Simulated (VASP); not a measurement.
# MoRh (P-6m2) in VASP: notebook

The runs below take MoRh through single point, with r2SCAN.

Program: VASP 6.6.1. These are calculated values, not measurements. Logs are shortened: lines on timing, memory, paths and dates and some standing lists are left out, and cuts for length are marked.

### 1 The cell of the first run

The structure is hexagonal, space group P-6m2 (No. 187). Conventional cell: a = 2.760 Å, b = 2.760 Å, c = 4.407 Å, α = 90.00°, β = 90.00°, γ = 120.00°. Within 3.6 Å of Mo (site symmetry -6m2) lie 6 Rh at 2.72 Å and 6 Mo at 2.76 Å. Within 3.6 Å of Rh (site symmetry -6m2) lie 6 Mo at 2.72 Å and 6 Rh at 2.76 Å.

### 2 Single point, r2SCAN

File POSCAR:

```
MoRh
1.0
    2.7596601015      0.0000000000      0.0000000000
   -1.3798300508      2.3899357537      0.0000000000
    0.0000000000      0.0000000000      4.4066308728
Mo Rh
1 1
Direct
    0.0000000000      0.0000000000      0.5000000000
    0.3333333333      0.6666666667      0.0000000000
```

File INCAR.step1:

```
  PREC = Accurate
  ENCUT = 580
  ISMEAR = 0
  SIGMA = 0.1
  LREAL = F
  LASPH = T
  NELM = 120
  NBANDS = 22
  GGA = PE
  ALGO = Normal
  EDIFF = 1E-5
  LWAVE = T
  LCHARG = F
  GGA_COMPAT = F
```

File INCAR.step2:

```
  PREC = Accurate
  ENCUT = 580
  EDIFF = 1E-6
  ISMEAR = 0
  SIGMA = 0.1
  LREAL = F
  LASPH = T
  NELM = 120
  ALGO = Normal
  ISIF = 2
  LWAVE = F
  LCHARG = F
  METAGGA = R2SCAN
  LMIXTAU = T
  NBANDS = 22
  ISTART = 1
  GGA_COMPAT = F
```

File KPOINTS:

```
regular mesh
0
Gamma
  18 18 10
```

Potentials or basis: VASP PAW PBE potentials, release 64 (Mo_sv, Rh_sv_GW).

Launch:

```console
> cat potpaw_PBE.64/Mo_sv/POTCAR potpaw_PBE.64/Rh_sv_GW/POTCAR > POTCAR
> cp INCAR.step1 INCAR
> mpirun -np 1 vasp_std > vasp.out
> cp INCAR.step2 INCAR
> mpirun -np 1 vasp_std > vasp.out
```

OUTCAR:

```text
PREC = Accurate
   ENCUT = 580
   EDIFF = 1E-6
   ISMEAR = 0
   LREAL = F
   LASPH = T
   NELM = 120
   ISIF = 2
   METAGGA = R2SCAN
   ISTART = 1

 ion  position               nearest neighbor table
   1  0.000  0.000  0.500-   2 2.72   2 2.72   2 2.72   2 2.72   2 2.72   2 2.72
   2  0.333  0.667  0.000-   1 2.72   1 2.72   1 2.72   1 2.72   1 2.72   1 2.72

  LATTYP: Found a hexagonal cell.
 ALAT       =     2.7596601015
 C/A-ratio  =     1.5968020375

  Lattice vectors:

 A1 = (   2.7596601015,   0.0000000000,   0.0000000000)
 A2 = (  -1.3798300508,   2.3899357537,   0.0000000000)
 A3 = (   0.0000000000,   0.0000000000,   4.4066308728)

Analysis of symmetry for initial positions (statically):
=====================================================================
 Subroutine PRICEL returns:
 Original cell was already a primitive cell.

 Routine SETGRP: Setting up the symmetry group for a
 hexagonal supercell.

 Subroutine GETGRP returns: Found 12 space group operations
 (whereof 12 operations were pure point group operations)
 out of a pool of 24 trial point group operations.

The static configuration has the point symmetry D_3h.

Analysis of symmetry for dynamics (positions and initial velocities):
=====================================================================
 Subroutine PRICEL returns:
 Original cell was already a primitive cell.

 Routine SETGRP: Setting up the symmetry group for a
 hexagonal supercell.

 Subroutine GETGRP returns: Found 12 space group operations
 (whereof 12 operations were pure point group operations)
 out of a pool of 24 trial point group operations.

The dynamic configuration has the point symmetry D_3h.

 Subroutine INISYM returns: Found 12 space group operations
 (whereof 12 operations are pure point group operations),
 and found     1 'primitive' translations

----------------------------------------------------------------------------------------

                                     Primitive cell

  volume of cell :      29.0635

  direct lattice vectors                    reciprocal lattice vectors
     2.759660102  0.000000000  0.000000000     0.362363466  0.209210645  0.000000000
    -1.379830051  2.389935754  0.000000000     0.000000000  0.418421290  0.000000000
     0.000000000  0.000000000  4.406630873     0.000000000  0.000000000  0.226930739

  length of vectors
     2.759660102  2.759660102  4.406630873     0.418421290  0.418421290  0.226930739

  position of ions in fractional coordinates (direct lattice)
     0.000000000  0.000000000  0.500000000
     0.333333333  0.666666667  0.000000000

  ion indices of the primitive-cell ions
   primitive index   ion index
                 1           1
                 2           2

----------------------------------------------------------------------------------------

 KPOINTS: regular mesh

Automatic generation of k-mesh.
 Grid dimensions read from file:
 generate k-points for:   18   18   10

 Generating k-lattice:

  Cartesian coordinates                     Fractional coordinates (reciprocal lattice)
     0.020131304  0.011622814  0.000000000     0.055555556 -0.000000000  0.000000000
     0.000000000  0.023245627  0.000000000     0.000000000  0.055555556  0.000000000
     0.000000000  0.000000000  0.022693074     0.000000000  0.000000000  0.100000000

  Length of vectors
     0.023245627  0.023245627  0.022693074

  Shift w.r.t. Gamma in fractional coordinates (k-lattice)
     0.000000000  0.000000000  0.000000000

 Subroutine IBZKPT returns following result:
 ===========================================

 Found    222 irreducible k-points:

 Following reciprocal coordinates:
            Coordinates               Weight
  0.000000  0.000000  0.000000      1.000000
  0.055556  0.000000  0.000000      6.000000
  0.111111  0.000000  0.000000      6.000000
  0.166667  0.000000  0.000000      6.000000
  0.222222  0.000000  0.000000      6.000000
  0.277778  0.000000  0.000000      6.000000
[... 16 lines left out ...]
  0.333333  0.111111  0.000000     12.000000
  0.388889  0.111111  0.000000     12.000000
 [... further k-points ...]
   k-points           NKPTS =    222   k-points in BZ     NKDIM =    222   number of bands    NBANDS=     22
   number of dos      NEDOS =    301   number of ions     NIONS =      2
   total plane-waves  NPLWV =  20736
   dimension x,y,z NGX =    24 NGY =   24 NGZ =   36
   dimension x,y,z NGXF=    48 NGYF=   48 NGZF=   72
   ions per type =               1   1
   NGX,Y,Z   is equivalent  to a cutoff of  14.46, 14.46, 13.58 a.u.
   NGXF,Y,Z  is equivalent  to a cutoff of  28.92, 28.92, 27.16 a.u.
 SYSTEM =  unknown system
   PREC   = accura    normal or accurate (medium, high low for compatibility)
   ISTART =      1    job   : 0-new  1-cont  2-samecut
   ICHARG =      0    charge: 1-file 2-atom 10-const
   ISPIN  =      1    spin polarized calculation?
   LNONCOLLINEAR =      F non collinear calculations
   LSORBIT =      F    spin-orbit coupling
   LASPH  =      T    aspherical Exc in radial PAW
   ENCUT  =  580.0 eV  42.63 Ry    6.53 a.u.   5.42  5.42  8.65*2*pi/ulx,y,z
   NELM   =    120;   NELMIN=  2; NELMDL=  0     # of ELM steps
   EDIFF  = 0.1E-05   stopping-criterion for ELM
   LREAL  =      F    real-space projection
   EDIFFG = 0.1E-04   stopping-criterion for IOM
   NSW    =      0    number of steps for IOM
   IBRION =     -1    ionic relax: 0-MD 1-quasi-New 2-CG
   NFREE  =      0    steps in history (QN), initial steepest desc. (CG)
   ISIF   =      2    stress and relaxation
   ISYM   =      2    0-nonsym 1-usesym 2-fastsym
   POTIM  = 0.5000    time-step for ionic-motion
   TEBEG  =    0.0;   TEEND  =   0.0 temperature during run
   PSTRESS=    0.0 pullay stress
   NELECT =      31.0000    total number of electrons
   NUPDOWN=      -1.0000    fix difference up-down
   EMIN   =  10.00;   EMAX   =-10.00  energy-range for DOS
   EFERMI =   0.00;   METHOD = LEGACY
   ISMEAR =     0;   SIGMA  =   0.10  broadening in eV -4-tet -1-fermi 0-gaus
   EFERMI_NEDOS =   21; number of points for ismear=-14 and -15
   IALGO  =     38    algorithm
   IMIX   =      4    mixing-type and parameters
     AMIX     =   0.40;   BMIX     =  1.00
     AMIX_MAG =   1.60;   BMIX_MAG =  1.00
  volume/ion in A,a.u.               =      14.53        98.07
  Fermi-wavevector in a.u.,A,eV,Ry     =   1.672679  3.160905 38.067122  2.797855
  Thomas-Fermi vector in A             =   2.757784
   LORBIT       =      0    0 simple, 1 ext, 2 COOP (PROOUT), +10 PAW based schemes
   METAGGA = R2SCAN    functional components
   LHFCALC =     F    Hartree Fock is set to
   AEXX    =    0.0000 exact exchange contribution
   IVDW    =     0    specifies the selected vdW correction
   LEPSILON=     F    determine dielectric tensor
   LRPA    =     F    only Hartree local field effects (RPA)
 non-spin polarized calculation
 Gauss-broadening in eV      SIGMA  =   0.10
  energy-cutoff  :      580.00
  volume of cell :       29.06
 maximum number of plane-waves:       954
 NGX is ok and might be reduce to    24
   NGX = 11   NGY = 11   NGZ = 17

 number of electron      30.9999997 magnetization

 Free energy of the ion-electron system (eV)
  ---------------------------------------------------
  ext. energy  EPLUGINS =         0.00000000
  ---------------------------------------------------
  free energy    TOTEN  =       -49.52531363 eV

  energy without entropy =      -49.51423282  energy(sigma->0) =      -49.51977322

 E-fermi :  11.7284     XC(G=0): -15.0148

 val. band max:       11.7233469225   @ k =   0.2222   0.1667   0.2000
 cond. band min:      11.7322872211   @ k =   0.2222   0.1667   0.1000
 fundamental gap:      0.0089402987
 Fermi energy:        11.7284132092

 k-point     1 :       0.0000    0.0000    0.0000
  band No.  band energies     occupation
      1     -69.3081      2.00000
      2     -51.1928      2.00000
      3     -36.4935      2.00000
      4     -36.0958      2.00000
      5     -36.0958      2.00000
      6     -24.5986      2.00000
[... 14 lines left out ...]
     21      22.6274      0.00000
     22      26.3073      0.00000

 k-point     2 :       0.0556    0.0000    0.0000
  band No.  band energies     occupation
      1     -69.3064      2.00000
      2     -51.1863      2.00000
      3     -36.4911      2.00000
      4     -36.1100      2.00000
      5     -36.0994      2.00000
      6     -24.5936      2.00000
[... 14 lines left out ...]
     21      22.6120      0.00000
     22      26.5578      0.00000

 k-point     3 :       0.1111    0.0000    0.0000
  band No.  band energies     occupation
      1     -69.3013      2.00000
      2     -51.1676      2.00000
      3     -36.4841      2.00000
      4     -36.1505      2.00000
      5     -36.1092      2.00000
      6     -24.5793      2.00000
[... 14 lines left out ...]
     21      22.5570      0.00000
     22      27.2254      0.00000

 k-point     4 :       0.1667    0.0000    0.0000
  band No.  band energies     occupation
      1     -69.2934      2.00000
      2     -51.1389      2.00000
      3     -36.4732      2.00000
      4     -36.2123      2.00000
      5     -36.1241      2.00000
      6     -24.5572      2.00000
[... 14 lines left out ...]
     21      22.4528      0.00000
     22      27.8339      0.00000

 k-point     5 :       0.2222    0.0000    0.0000
  band No.  band energies     occupation
      1     -69.2838      2.00000
      2     -51.1034      2.00000
      3     -36.4603      2.00000
      4     -36.2882      2.00000
      5     -36.1425      2.00000
      6     -24.5299      2.00000
[... 417 lines left out ...]
 k-point    22 :       0.2778    0.1111    0.0000
  band No.  band energies     occupation
      1     -69.2613      2.00000
      2     -51.0198      2.00000
      3     -36.4406      2.00000
      4     -36.4299      2.00000
      5     -36.2071      2.00000
      6     -24.7925      2.00000
[... 14 lines left out ...]
     21      22.1604      0.00000
     22      23.5419      0.00000

 k-point    23 :       0.3333    0.1111    0.0000
  band No.  band energies     occupation
      1     -69.2538      2.00000
      2     -50.9920      2.00000
      3     -36.4927      2.00000
      4     -36.4198      2.00000
      5     -36.2259      2.00000
      6     -24.9398      2.00000
[... 14 lines left out ...]
     21      22.9283      0.00000
     22      23.1889      0.00000

 k-point    24 :       0.3889    0.1111    0.0000
  band No.  band energies     occupation
      1     -69.2490      2.00000
      2     -50.9738      2.00000
      3     -36.5266      2.00000
      4     -36.4133      2.00000
      5     -36.2381      2.00000
      6     -25.0349      2.00000
[... 14 lines left out ...]
     21      23.2531      0.00000
     22      24.0444      0.00000

 [... further k-points ...]
[... 5 lines left out ...]
  --------------------------------------------------------------------------------------
  -------------------------------------------------------------------------------------
  Total       -0.0140990     -0.0140990     -0.0114576      0.0000000      0.0000000     -0.0000000
  in kB       -0.7772341     -0.7772341     -0.6316202      0.0000000      0.0000000     -0.0000000
  external PRESSURE =      -0.7286961 kB  Pullay stress =       0.0000000 kB

 VOLUME and BASIS-vectors are now :
 -----------------------------------------------------------------------------
  energy-cutoff  :      580.00
  volume of cell :       29.06
      direct lattice vectors                 reciprocal lattice vectors
     2.759660102  0.000000000  0.000000000     0.362363466  0.209210645  0.000000000
    -1.379830051  2.389935754  0.000000000     0.000000000  0.418421290  0.000000000
     0.000000000  0.000000000  4.406630873     0.000000000  0.000000000  0.226930739

 POSITION                                       TOTAL-FORCE (eV/Angst)
 -----------------------------------------------------------------------------------
      0.00000      0.00000      2.20332         0.000000      0.000000      0.000000
     -0.00000      1.59329      0.00000        -0.000000     -0.000000      0.000000
 -----------------------------------------------------------------------------------
    total drift:                                0.000000     -0.000000     -0.000000

  FREE ENERGIE OF THE ION-ELECTRON SYSTEM (eV)
  ---------------------------------------------------
  free  energy   TOTEN  =       -49.5253136332 eV

  energy  without entropy=      -49.5142328160  energy(sigma->0) =      -49.51977322
```

It took 6.5 min on 1 thread of Intel Xeon Platinum 8375C at 2.90GHz (Ice Lake), shared host; peak memory 0.34 GiB.

What came out:

| Quantity | Value |
| --- | --- |
| Free energy | -49.5253 eV |
| Pressure | -0.1 GPa |
| Band gap on the k mesh | zero (an odd number of electrons rules out a gap without spin polarisation) |

Caveat: the PAW data sets were made with another functional, which shifts forces and pressure a little.

(Continued in part 2 of 2.)
